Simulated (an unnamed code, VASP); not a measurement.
## Cross-check of ZrO2 between VASP and the unnamed code

Wanted: the spread between two codes on one cell, functional and k mesh. Of the first pair: The cell is taken from a series of runs on this material, whose earlier steps may have relaxed, scaled, displaced or heated it; both programs get it as it stands.

Program: the unnamed code. Level of theory: plane waves, with VASP 6.6.1 beside it; LDA. Results are calculated unless marked as measured.

## Step 1: Set-up

Symmetry: P4_2/nmc, No. 137, tetragonal system. The conventional cell has a = 3.558 Å, b = 3.558 Å, c = 5.113 Å, α = 90.00°, β = 90.00°, γ = 90.00°. Nearest to O lie 4 Zr at 2.07 to 2.33 Å. Nearest to Zr lie 8 O at 2.07 to 2.33 Å. Farther neighbours and most contacts between anions are not listed.

Structure file:

```cif
data_structure
_symmetry_space_group_name_H-M 'P 1'
_symmetry_Int_Tables_number 1
_cell_length_a 3.5575
_cell_length_b 3.5575
_cell_length_c 5.1132
_cell_angle_alpha 90.000
_cell_angle_beta 90.000
_cell_angle_gamma 90.000
_cell_volume 64.71
loop_
_atom_site_label
_atom_site_type_symbol
_atom_site_fract_x
_atom_site_fract_y
_atom_site_fract_z
_atom_site_occupancy
O1 O 0.00000 0.50000 0.20656 1
O2 O 0.00000 0.50000 0.70656 1
O3 O 0.50000 0.00000 0.29344 1
O4 O 0.50000 0.00000 0.79344 1
Zr5 Zr 0.00000 0.00000 0.00000 1
Zr6 Zr 0.50000 0.50000 0.50000 1
```

## Step 2: VASP: relaxation of cell and atoms, LDA

The relaxed volume is the usual yardstick between codes: in a stiff, nearly cubic crystal its relative difference is about their pressure difference at one cell divided by the bulk modulus.

Lines of VASP's logs that name or quote its potential files are left out.

INCAR

```
SYSTEM = ZrO2
PREC = Accurate
ENCUT = 600
EDIFF = 1E-07
NELM = 120
ISMEAR = 0
SIGMA = 0.01
LREAL = .FALSE.
ALGO = Normal
GGA = CA
NBANDS = 30
LASPH = .TRUE.
LORBIT = 11
LWAVE = .FALSE.
LCHARG = .FALSE.
ISIF = 3
IBRION = 2
NSW = 80
EDIFFG = -0.005
GGA_COMPAT = .FALSE.
NELMIN = 4
EFERMI = MIDGAP
KPAR = 2
```

POSCAR

```
ZrO2
1.0
    3.5575270000      0.0000000000      0.0000000000
    0.0000000000      3.5575270000      0.0000000000
    0.0000000000      0.0000000000      5.1132410000
O Zr
4 2
Direct
    0.0000000000      0.4999998595      0.2065597925
    0.0000000000      0.4999998595      0.7065596947
    0.4999998595      0.0000000000      0.2934403053
    0.4999998595      0.0000000000      0.7934404031
    0.0000000000      0.0000000000      0.0000000000
    0.4999998595      0.4999998595      0.5000000978
```

KPOINTS

```
Automatic mesh
0
Gamma
8 8 6
0 0 0
```

Potentials, in the order of the species: O and Zr_sv (LDA family, release 64).

Run with:

```
$ mpirun -np 2 vasp_std
```

Numbers of over 12 decimals in the logs are rounded to 6 here.

What it wrote:

```text
[banner, memory and clock lines left out]
running    2 mpi-ranks, on    1 nodes
 distrk:  each k-point on    1 cores,    2 groups
 distr:  one band on    1 cores,    1 groups

 POSCAR found type information on POSCAR O Zr
 POSCAR found :  2 types and       6 ions
 LDA part: xc-table for (Slater(with rela. corr.)+CA(PZ))
 , standard interpolation
 POSCAR, INCAR and KPOINTS ok, starting setup
 FFT: planning ... GRIDC
 FFT: planning ... GRID_SOFT
 FFT: planning ... GRID
 WAVECAR not read
 entering main loop
       N       E                     dE             d eps       ncg     rms          rms(c)
DAV:   1     0.474999072495E+03    0.47500E+03   -0.30107E+04  3600   0.184E+03
DAV:   2    -0.415735033036E+02   -0.51657E+03   -0.49694E+03  4672   0.464E+02
DAV:   3    -0.730926131639E+02   -0.31519E+02   -0.31349E+02  5266   0.110E+02
DAV:   4    -0.746895540106E+02   -0.15969E+01   -0.15954E+01  5340   0.198E+01
DAV:   5    -0.747190261213E+02   -0.29472E-01   -0.29471E-01  4648   0.260E+00    0.391E+01
DAV:   6    -0.629731975864E+02    0.11746E+02   -0.62110E+01  4270   0.498E+01    0.168E+01
DAV:   7    -0.629160218039E+02    0.57176E-01   -0.42664E+00  5152   0.122E+01    0.951E+00
DAV:   8    -0.628364989113E+02    0.79523E-01   -0.39871E-01  4386   0.455E+00    0.809E-01
DAV:   9    -0.628300261567E+02    0.64728E-02   -0.88653E-02  4614   0.156E+00    0.508E-01
DAV:  10    -0.628293520854E+02    0.67407E-03   -0.19289E-02  4286   0.105E+00    0.297E-01
DAV:  11    -0.628292335891E+02    0.11850E-03   -0.32489E-03  4268   0.418E-01    0.137E-01
DAV:  12    -0.628291355801E+02    0.98009E-04   -0.41098E-04  4198   0.139E-01    0.176E-02
DAV:  13    -0.628291373265E+02   -0.17464E-05   -0.28973E-05  5040   0.360E-02    0.864E-03
DAV:  14    -0.628291373781E+02   -0.51632E-07   -0.39035E-07  3726   0.376E-03
   1 F= -.62829137E+02 E0= -.62829137E+02  d E =-.628291E+02
[... from here on, the cycles between the ionic steps are left out ...]
   2 F= -.62828636E+02 E0= -.62828636E+02  d E =0.501757E-03
   3 F= -.62829526E+02 E0= -.62829526E+02  d E =-.388277E-03
   4 F= -.62829528E+02 E0= -.62829528E+02  d E =-.390896E-03
   5 F= -.62829516E+02 E0= -.62829516E+02  d E =0.124352E-04
   6 F= -.62829730E+02 E0= -.62829730E+02  d E =-.201906E-03
   7 F= -.62829736E+02 E0= -.62829736E+02  d E =-.207363E-03
   8 F= -.62829802E+02 E0= -.62829802E+02  d E =-.274196E-03
   9 F= -.62829778E+02 E0= -.62829778E+02  d E =0.241435E-04
 trial-energy change:    0.000024  1 .order    0.000025   -0.000109    0.000159
 step:   0.8108(harm=  0.8027)  dis= 0.00065  next Energy=   -62.829825 (dE=-0.226E-04)
 bond charge predicted
       N       E                     dE             d eps       ncg     rms          rms(c)
DAV:   1    -0.628298571719E+02   -0.78826E-04   -0.24082E-02  3600   0.107E+00    0.806E-02
DAV:   2    -0.628298448863E+02    0.12286E-04   -0.41042E-04  4490   0.127E-01    0.431E-02
DAV:   3    -0.628298256553E+02    0.19231E-04   -0.39331E-05  4708   0.478E-02    0.826E-03
DAV:   4    -0.628298251293E+02    0.52600E-06   -0.42982E-06  4962   0.125E-02    0.531E-03
DAV:   5    -0.628298250838E+02    0.45487E-07   -0.26726E-07  3310   0.383E-03
  10 F= -.62829825E+02 E0= -.62829825E+02  d E =-.226134E-04
 curvature:  -0.63 expect dE=-0.258E-05 dE for cont linesearch -0.620E-07
 trial: gam= 0.12184 g(F)=  0.900E-07 g(S)=  0.401E-05 ort =-0.293E-05 (trialstep = 0.174E+01)
 search vector abs. value=  0.468E-05
 reached required accuracy - stopping structural energy minimisation
```

Hardware: 2 MPI ranks of Intel Xeon Platinum 8488C (Sapphire Rapids), shared host.

OUTCAR, selected parts (step 2):

```text
ion  position               nearest neighbor table
   1  0.000  0.500  0.207-   5 2.07   5 2.07   6 2.33   6 2.33
   2  0.000  0.500  0.707-   6 2.07   6 2.07   5 2.33   5 2.33
   3  0.500  0.000  0.293-   6 2.07   6 2.07   5 2.33   5 2.33
   4  0.500  0.000  0.793-   5 2.07   5 2.07   6 2.33   6 2.33
   5  0.000  0.000  0.000-   4 2.07   1 2.07   4 2.07   1 2.07   3 2.33   2 2.33   3 2.33   2 2.33
                             6 3.59   6 3.59   6 3.59   6 3.59   6 3.59   6 3.59   6 3.59   6 3.59
   6  0.500  0.500  0.500-   2 2.07   3 2.07   2 2.07   3 2.07   1 2.33   4 2.33   1 2.33   4 2.33
                             5 3.59   5 3.59   5 3.59   5 3.59   5 3.59   5 3.59   5 3.59   5 3.59

  LATTYP: Found a simple tetragonal cell.
 ALAT       =     3.5575270000
 C/A-ratio  =     1.4373020922

 Subroutine GETGRP returns: Found 16 space group operations
 (whereof  8 operations were pure point group operations)

The static configuration has the point symmetry D_2d.
 The point group associated with its full space group is D_4h.

 Found     60 irreducible k-points:

   k-points           NKPTS =     60   k-points in BZ     NKDIM =     60   number of bands    NBANDS=     30

   dimension x,y,z NGX =    28 NGY =   28 NGZ =   42
   dimension x,y,z NGXF=    56 NGYF=   56 NGZF=   84

   ENCUT  =  600.0 eV  44.10 Ry    6.64 a.u.   7.11  7.11 10.21*2*pi/ulx,y,z

   NELECT =      48.0000    total number of electrons

 k-points in reciprocal lattice and weights: Automatic mesh
   0.00000000  0.00000000  0.00000000       0.003
   0.12500000  0.00000000  0.00000000       0.010
   0.25000000  0.00000000  0.00000000       0.010
   0.37500000  0.00000000  0.00000000       0.010
   0.50000000  0.00000000  0.00000000       0.005
   0.12500000  0.12500000  0.00000000       0.010
   0.25000000  0.12500000  0.00000000       0.021
   0.37500000  0.12500000  0.00000000       0.021
   0.50000000  0.12500000  0.00000000       0.010
[...]
0.50000000  0.37500000  0.50000000       0.010
   0.50000000  0.50000000  0.50000000       0.003

 average (electrostatic) potential at core
       1 -67.6314       2 -67.6314       3 -67.6314       4 -67.6314       5 -75.2375
       6 -75.2375

 E-fermi :   8.5528

 k-point     1 :       0.0000    0.0000    0.0000
  band No.  band energies     occupation
    ...
     20       5.3124      2.00000
     21       6.1401      2.00000
     22       6.4397      2.00000
     23       6.4397      2.00000
     24       6.4608      2.00000
     25      10.5193      0.00000
     26      11.0243      0.00000
     27      11.5041      0.00000
     28      11.9141      0.00000
     29      13.3806      0.00000
    ...

 k-point     2 :       0.1250    0.0000    0.0000
  band No.  band energies     occupation
    ...
     20       5.2880      2.00000
     21       5.9839      2.00000
     22       6.1165      2.00000
     23       6.4355      2.00000
     24       6.4972      2.00000
     25      10.8144      0.00000
     26      11.1486      0.00000
     27      11.4576      0.00000
     28      11.9266      0.00000
     29      13.4566      0.00000
    ...

 k-point     3 :       0.2500    0.0000    0.0000
  band No.  band energies     occupation
    ...
     20       4.9839      2.00000
     21       5.4437      2.00000
     22       5.8535      2.00000
     23       6.3940      2.00000
     24       6.5533      2.00000
     25      11.2455      0.00000
     26      11.2993      0.00000
     27      11.3765      0.00000
     28      11.9636      0.00000
     29      13.7537      0.00000
    ...

  Total       -0.0141060     -0.0141060     -0.0100304      0.0000000      0.0000000     -0.0000000
  in kB       -0.3489393     -0.3489393     -0.2481213      0.0000000      0.0000000     -0.0000000
  external PRESSURE =      -0.3153333 kB  Pullay stress =       0.0000000 kB

  energy-cutoff  :      600.00
  volume of cell :       64.77
      direct lattice vectors                 reciprocal lattice vectors
     3.560344126  0.000000000  0.000000000     0.280871726  0.000000000  0.000000000
     0.000000000  3.560344126  0.000000000     0.000000000  0.280871726  0.000000000
    -0.000000000  0.000000000  5.109511926    -0.000000000  0.000000000  0.195713410

 POSITION                                       TOTAL-FORCE (eV/Angst)
 -----------------------------------------------------------------------------------
      0.00000      1.78017      1.06450        -0.000000      0.000000     -0.000683
     -0.00000      1.78017      3.61925         0.000000      0.000000     -0.000683
      1.78017      0.00000      1.49026         0.000000      0.000000      0.000683
      1.78017      0.00000      4.04501        -0.000000      0.000000      0.000683
     -0.00000      0.00000      0.00000        -0.000000      0.000000      0.000000
      1.78017      1.78017      2.55476        -0.000000      0.000000      0.000000
 -----------------------------------------------------------------------------------
    total drift:                                0.001903      0.001903     -0.001926

  FREE ENERGIE OF THE ION-ELECTRON SYSTEM (eV)
  ---------------------------------------------------
  free  energy   TOTEN  =       -62.8298250838 eV

  energy  without entropy=      -62.8298250838  energy(sigma->0) =      -62.82982508

 reached required accuracy - stopping structural energy minimisation

 total charge
# of ion       s       p       d       tot
------------------------------------------
    1        1.552   3.535   0.000   5.087
    2        1.552   3.535   0.000   5.087
    3        1.552   3.535   0.000   5.087
    4        1.552   3.535   0.000   5.087
    5        2.186   6.062   1.424   9.672
    6        2.186   6.062   1.424   9.672
--------------------------------------------------
tot         10.579  26.262   2.849  39.690

[... 3 further parts left out ...]
```

The run keeps the 16 symmetry operations of its start, so it cannot find a distortion of lower symmetry.

## Step 3: unnamed code: relaxation of cell and atoms, LDA

The unnamed code runs on its PAW soft_1 files.

The same cell, functional (in two slightly different forms) and mesh now go to the unnamed code, which takes its cutoff from its data sets.

input.yaml

```yaml
crystal:
  lattice:
    - [3.5575268657, 0.0, 0.0]
    - [0.0, 3.5575268657, 0.0]
    - [0.0, 0.0, 5.1132410388]
  atoms:
    - { symbol: O, position: [0.0, 0.5, 0.206559696] }
    - { symbol: O, position: [0.0, 0.5, 0.706559696] }
    - { symbol: O, position: [0.5, 0.0, 0.293440304] }
    - { symbol: O, position: [0.5, 0.0, 0.793440304] }
    - { symbol: Zr, position: [0.0, 0.0, 0.0] }
    - { symbol: Zr, position: [0.5, 0.5, 0.5] }
kpoints:
  mp_grid: { grid: [8, 8, 6] }
hamiltonian:
  xc: lda
  pseudopotentials: { kind: paw, paw: { folder: soft_1 }, xc_functional: pbe }
scf:
  occupations: { method: fixed }
output:
  forces: true
  stress: true
  eigenvalues: true
relax:
  adjacent_minimum: "off"
  f_tol: 0.001
  max_steps: 60
  cell: { stress_tol: 0.01 }
```

Run with:

```
$ dft run input.yaml --threads 8 --pin off --max-ram 16384MiB --backend cpu --events-out ev --progress --plain --runs-dir out
```

What it wrote:

```text
Engine: dft, aarch64-unknown-linux-gnu
Pseudopotentials: kind: paw
Pseudopotential: O, paw, valence charge 6, recommended cutoff 420 eV (normal), soft_1/O.paw
Pseudopotential: Zr, paw, valence charge 12, recommended cutoff 420 eV (normal), soft_1/Zr.paw
Functional definition: SPW92
  exchange = slater_x
  correlation = pw_c
Crystal: 6 atoms, lattice volume = 64.713 Å³
Basis set: ecut = 420 eV, 1253 PW (Γ)
Bands: 30, of which v1, the nominal top of the filled ones, is band 24 counted from 1 (23 counted from 0)
Symmetry: 16 space group operations
Space group: P42/nmc (ITA 137), of the structure as read, at distance tolerance 4.0e-5 Å
k-points: 60 of 384
Non-local potential: O, projectors of the file, l = 0: 2, l = 1: 2, l = 2: 1
Non-local potential: Zr, projectors of the file, l = 0: 3, l = 1: 2, l = 2: 2, l = 3: 1
PAW form: soft (Blöchl's): semilocal exchange-correlation on the pseudo side does not see the compensation charge
PAW frozen core: O, regenerated for the run's functional, and the local potential with it (the file was generated under x = pbe(κ = 0.804, μ = 0.219515), c = pbe(β = 0.066725))
PAW frozen core: Zr, regenerated for the run's functional, and the local potential with it (the file was generated under x = pbe(κ = 0.804, μ = 0.219515), c = pbe(β = 0.066725))
PAW one-centre angular grid: O, 110 points (default); XC on 64 Gauss nodes
PAW one-centre angular grid: Zr, 590 points (default); XC on 64 Gauss nodes
Initial density: superposition of atomic densities (chi_scale 0.1, normalization cell, long waves kept (reshape's long-wave potential 0.00 eV rms))
Initial wavefunctions: pseudopotential atomic-orbital guess
Functional: x = slater, c = lda
SCF iter   1: F=—  HF=-10387.603347 eV  |F-HF|=—  |Δ(HF+E_count)|=         —  Δρ=5.63e-2  dr2=1.79e0  ethr=3.10e-3  ⟨swp⟩=4.1  Hψ=6740  notcnv=0  defer=131
preconditioner: auto → Resta (q_TF=auto, 2.596 Å⁻¹)  ε∞=4.2  [insulator: Δε(μ)=4.165 eV  Ē_g=16.997 eV  n_scr=20 (ndim 8)  ℏωp=30.6 eV  f_vac=0.000  ε∞_Penn≈4.2]
SCF iter   2: F=—  HF=-10387.364756 eV  |F-HF|=—  |Δ(HF+E_count)|=   2.39e-1  Δρ=3.24e-2  dr2=5.09e-1  ethr=3.10e-3  ⟨swp⟩=3.0  Hψ=3309  notcnv=0  defer=213
SCF iter   3: F=—  HF=-10387.282081 eV  |F-HF|=—  |Δ(HF+E_count)|=   8.27e-2  Δρ=1.41e-2  dr2=1.44e-1  ethr=1.06e-3  ⟨swp⟩=2.2  Hψ=2713  notcnv=0  defer=167
SCF iter   4: F=—  HF=-10387.250522 eV  |F-HF|=—  |Δ(HF+E_count)|=   3.16e-2  Δρ=3.19e-3  dr2=5.40e-3  ethr=3.00e-4  ⟨swp⟩=2.0  Hψ=2758  notcnv=0  defer=237
SCF iter   5: F=—  HF=-10387.251202 eV  |F-HF|=—  |Δ(HF+E_count)|=   6.80e-4  Δρ=4.55e-4  dr2=1.37e-4  ethr=1.12e-5  ⟨swp⟩=3.0  Hψ=3091  notcnv=0  defer=240
SCF iter   6: F=—  HF=-10387.251242 eV  |F-HF|=—  |Δ(HF+E_count)|=   4.07e-5  Δρ=1.02e-4  dr2=4.35e-6  ethr=2.86e-7  ⟨swp⟩=2.0  Hψ=2771  notcnv=0  defer=122
SCF iter   7: F=—  HF=-10387.251241 eV  |F-HF|=—  |Δ(HF+E_count)|=   1.39e-6  Δρ=1.71e-5  dr2=1.00e-7  ethr=2.08e-10  ⟨swp⟩=9.7  Hψ=10088  notcnv=0
SCF iter   8: F=-10387.251241 eV  HF=-10387.251241 eV  |F-HF|=5.46e-10  |Δ(HF+E_count)|=   6.93e-8  Δρ=1.80e-6  dr2=1.08e-9  ethr=2.08e-10  ⟨swp⟩=4.0  Hψ=5754  notcnv=0
SCF 1 converged in 8 iterations: F = -10387.251241 eV  dr2 = 1.08e-9
  greatest PAW one-centre occupation: 0.994 electrons in one spin orbital (limit 2), on the Zr atom at site 5 (counted from 0), in its partial waves of l = 0
relax step   1: F+E_penalty+E_count = -10387.25124111 eV  Δ(F+E_penalty+E_count) = +0.000e0 eV  max|allowed force component| = 3.250e-6 eV/Å  Δτ_max = 0.0000 Å  P = -0.007 GPa  Ω = 64.713 Å³  (8 SCF iters, dr2 threshold 1.00e-7 eV, accepted)
Initial density: handed on by an earlier stage of this run
Initial wavefunctions: pseudopotential atomic-orbital guess (no wavefunctions were taken with the density)
iter 1 solved again at ethr=2.09e-8 eV; its pass at ethr=3.10e-3 eV (dr2=1.00e-5 eV) is discarded
SCF iter   1: F=—  HF=-10387.251241 eV  |F-HF|=—  |Δ(HF+E_count)|=         —  Δρ=1.78e-6  dr2=1.03e-9  ethr=2.09e-8  ⟨swp⟩=3.0  Hψ=11937  notcnv=0  defer=240
preconditioner: auto → Resta (q_TF=auto, 2.596 Å⁻¹)  ε∞=4.3  [insulator: Δε(μ)=3.991 eV  Ē_g=16.813 eV  n_scr=20 (ndim 8)  ℏωp=30.6 eV  f_vac=0.014  ε∞_Penn≈4.3]
SCF iter   2: F=—  HF=-10387.251241 eV  |F-HF|=—  |Δ(HF+E_count)|=   1.57e-7  Δρ=8.57e-7  dr2=2.33e-10  ethr=2.14e-12  ⟨swp⟩=3.0  Hψ=4096  notcnv=0  defer=123
SCF iter   3: F=—  HF=-10387.251241 eV  |F-HF|=—  |Δ(HF+E_count)|=  3.29e-10  Δρ=3.05e-7  dr2=3.31e-11  ethr=1.00e-12  ⟨swp⟩=1.4  Hψ=1723  notcnv=0  defer=123
SCF iter   4: F=-10387.251241 eV  HF=-10387.251241 eV  |F-HF|=1.82e-12  |Δ(HF+E_count)|=  5.09e-11  Δρ=5.99e-8  dr2=1.06e-12  ethr=1.00e-12  ⟨swp⟩=10.4  Hψ=9620  notcnv=0
SCF 2 converged in 4 iterations: F = -10387.251241 eV  dr2 = 1.06e-12
relax step   2: F+E_penalty+E_count = -10387.25124111 eV  Δ(F+E_penalty+E_count) = -3.056e-10 eV  max|allowed force component| = 8.863e-7 eV/Å  Δτ_max = 0.0000 Å  P = -0.007 GPa  Ω = 64.713 Å³  stress off target by 7.78e-3 GPa  SCF on the basis re-selected at this cell (its energy is not comparable with the rows above)  (4 SCF iters)
basis re-selected at this cell: Δ(F+E_penalty+E_count) = -3.056e-10 eV, ΔP = -0.000 GPa vs the last step (what re-selecting the basis moved, of the pressure what is left beyond the Pulay correction that the steps carried, after the strain that the cell walked since its last selection, with what the two solves' SCF thresholds leave and, on support functions, any second-order correction that the steps lacked; it is no  [...]
SCF converged after 4 iterations
Free energy (F): -10387.251241 eV
Harris-Foulkes:  -10387.251241 eV  (|F-HF|=1.82e-12)
Internal energy: -10387.251241 eV  (E = F + TS)
E sigma→0 (E₀):  -10387.251241 eV
Fermi energy:    11.460346 eV
--- Per-component energies (eV) ---
  E_band       = -125.412134
  E_kinetic    = 1312.019164
  E_local      = -2222.184318  (includes V_loc(G=0)·N_el)
  E_nonlocal   = 369.682514
  E_hartree    = 760.097977
  E_xc         = -593.882973
  E_vxc        = -733.722130  (∫ρ·V_xc dr)
  E_paw        = -6323.969835  (= ΣΔE_a)
  E_vpaw       = -371.406454  (= ΣTr[D̂ρ^β])
  E_aug_tail   = 0.003152  (compensation charges beyond the density's cutoff)
  E_ewald      = -3690.145406
  E_core_change = 1.128486  (= ΣΔE_core)
  E_smearing   = -0.000000  (= −TS)
  E_closure    = 0.000000  (closes the sum)
  Σ components = -10387.251241   (vs F -10387.251241, Δ=0.00e0)
--- Forces (eV/Å), atoms counted from 1 ---
  atom   1  O      0.00000000     0.00000000    -0.00000089
  atom   2  O      0.00000000     0.00000000    -0.00000089
  atom   3  O      0.00000000     0.00000000     0.00000089
  atom   4  O      0.00000000     0.00000000     0.00000089
  atom   5  Zr     0.00000000     0.00000000     0.00000000
  atom   6  Zr     0.00000000     0.00000000     0.00000000
  max |Σ_I F_I| component: 0.00e0 eV/Å
--- Stress (GPa, compression-positive) ---
       -0.006541       0.000000       0.000000
        0.000000      -0.006541       0.000000
        0.000000       0.000000      -0.007779
  P = ⅓ Tr σ = -0.0070 GPa (-0.070 kbar)
--- Band table (eV; the first three rows and the last of 60) ---
  k-point 0: bands = [... 20 lower, 10.9732, 11.3260, 11.3260, 11.3437, 15.4513, 15.9489, 16.4972, 16.8268, ... 2 higher]
  k-point 1: bands = [... 20 lower, 10.4715, 10.9332, 11.3507, 11.3507, 15.5282, 16.0683, 16.5641, 16.7144, ... 2 higher]
  k-point 2: bands = [... 20 lower, 10.8673, 10.8673, 11.3988, 11.3988, 15.7471, 16.3585, 16.4263, 16.6772, ... 2 higher]
  k-point 59: bands = [... 20 lower, 10.0967, 10.0967, 11.4603, 11.4603, 16.7187, 16.7187, 17.0262, 17.0262, ... 2 higher]
--- Relaxed structure (1 steps of the walk, 1 accepted, 1 SCFs on fresh bases) ---
  F+E_penalty+E_count = -10387.25124111 eV   max|allowed force component| = 8.863e-7 eV/Å   (the final SCF, on the basis selected at the relaxed cell)
  cell:  # Å, volume = 64.7132 Å³
    - [3.5575268657, 0.0, 0.0]
    - [0.0, 3.5575268657, 0.0]
    - [0.0, 0.0, 5.1132410388]
  atoms:
    - { symbol: O, position: [0.0, 0.5, 0.206559696] }
    - { symbol: O, position: [0.0, 0.5, 0.706559696] }
    - { symbol: O, position: [0.5, 0.0, 0.293440304] }
    - { symbol: O, position: [0.5, 0.0, 0.793440304] }
    - { symbol: Zr, position: [0.0, 0.0, 0.0] }
    - { symbol: Zr, position: [0.5, 0.5, 0.5] }
```

The job ended after 2.3 s (8 threads of Arm Neoverse V1, shared host; peak memory 0.46 GiB).

## Step 4: Comparison

Known differences besides the potentials themselves: the two LDA forms differ slightly; fixed occupations in the unnamed code, narrow Gaussian smearing in VASP; the cutoff is 420 eV in the unnamed code and 600 eV in VASP; VASP's log shows a relativistic correction to its local exchange, the unnamed code's none; the unnamed code adds a Pulay correction to the stress that steers its cell, VASP none. Total energies have different zeros and are not compared.

Compared:

| quantity | unnamed code | VASP | difference |
| --- | --- | --- | --- |
| volume (Å³) | 64.71 | 64.77 | -0.09 % |
| edge a after relaxation, in the typed setting (Å) | 3.558 | 3.560 | -0.08 % |
| edge c after relaxation, in the typed setting (Å) | 5.113 | 5.109 | +0.07 % |

(Part 1 of 2 ends here.)

[Lines on the potential files, build, host, timing and source positions are cut from VASP's logs without a mark.]

[Logs are printed without paths, hosts, clocks, repeated set-up lines and the standing remarks that a program may print on its own settings, such as how far it seeks lower states.]

[Hosts, paths, dates, database ids (printed as entryN), source tags and the programs' standing remarks are cut or masked in the printed files.]

[VASP runs that did not converge can be left out without a line of their own.]
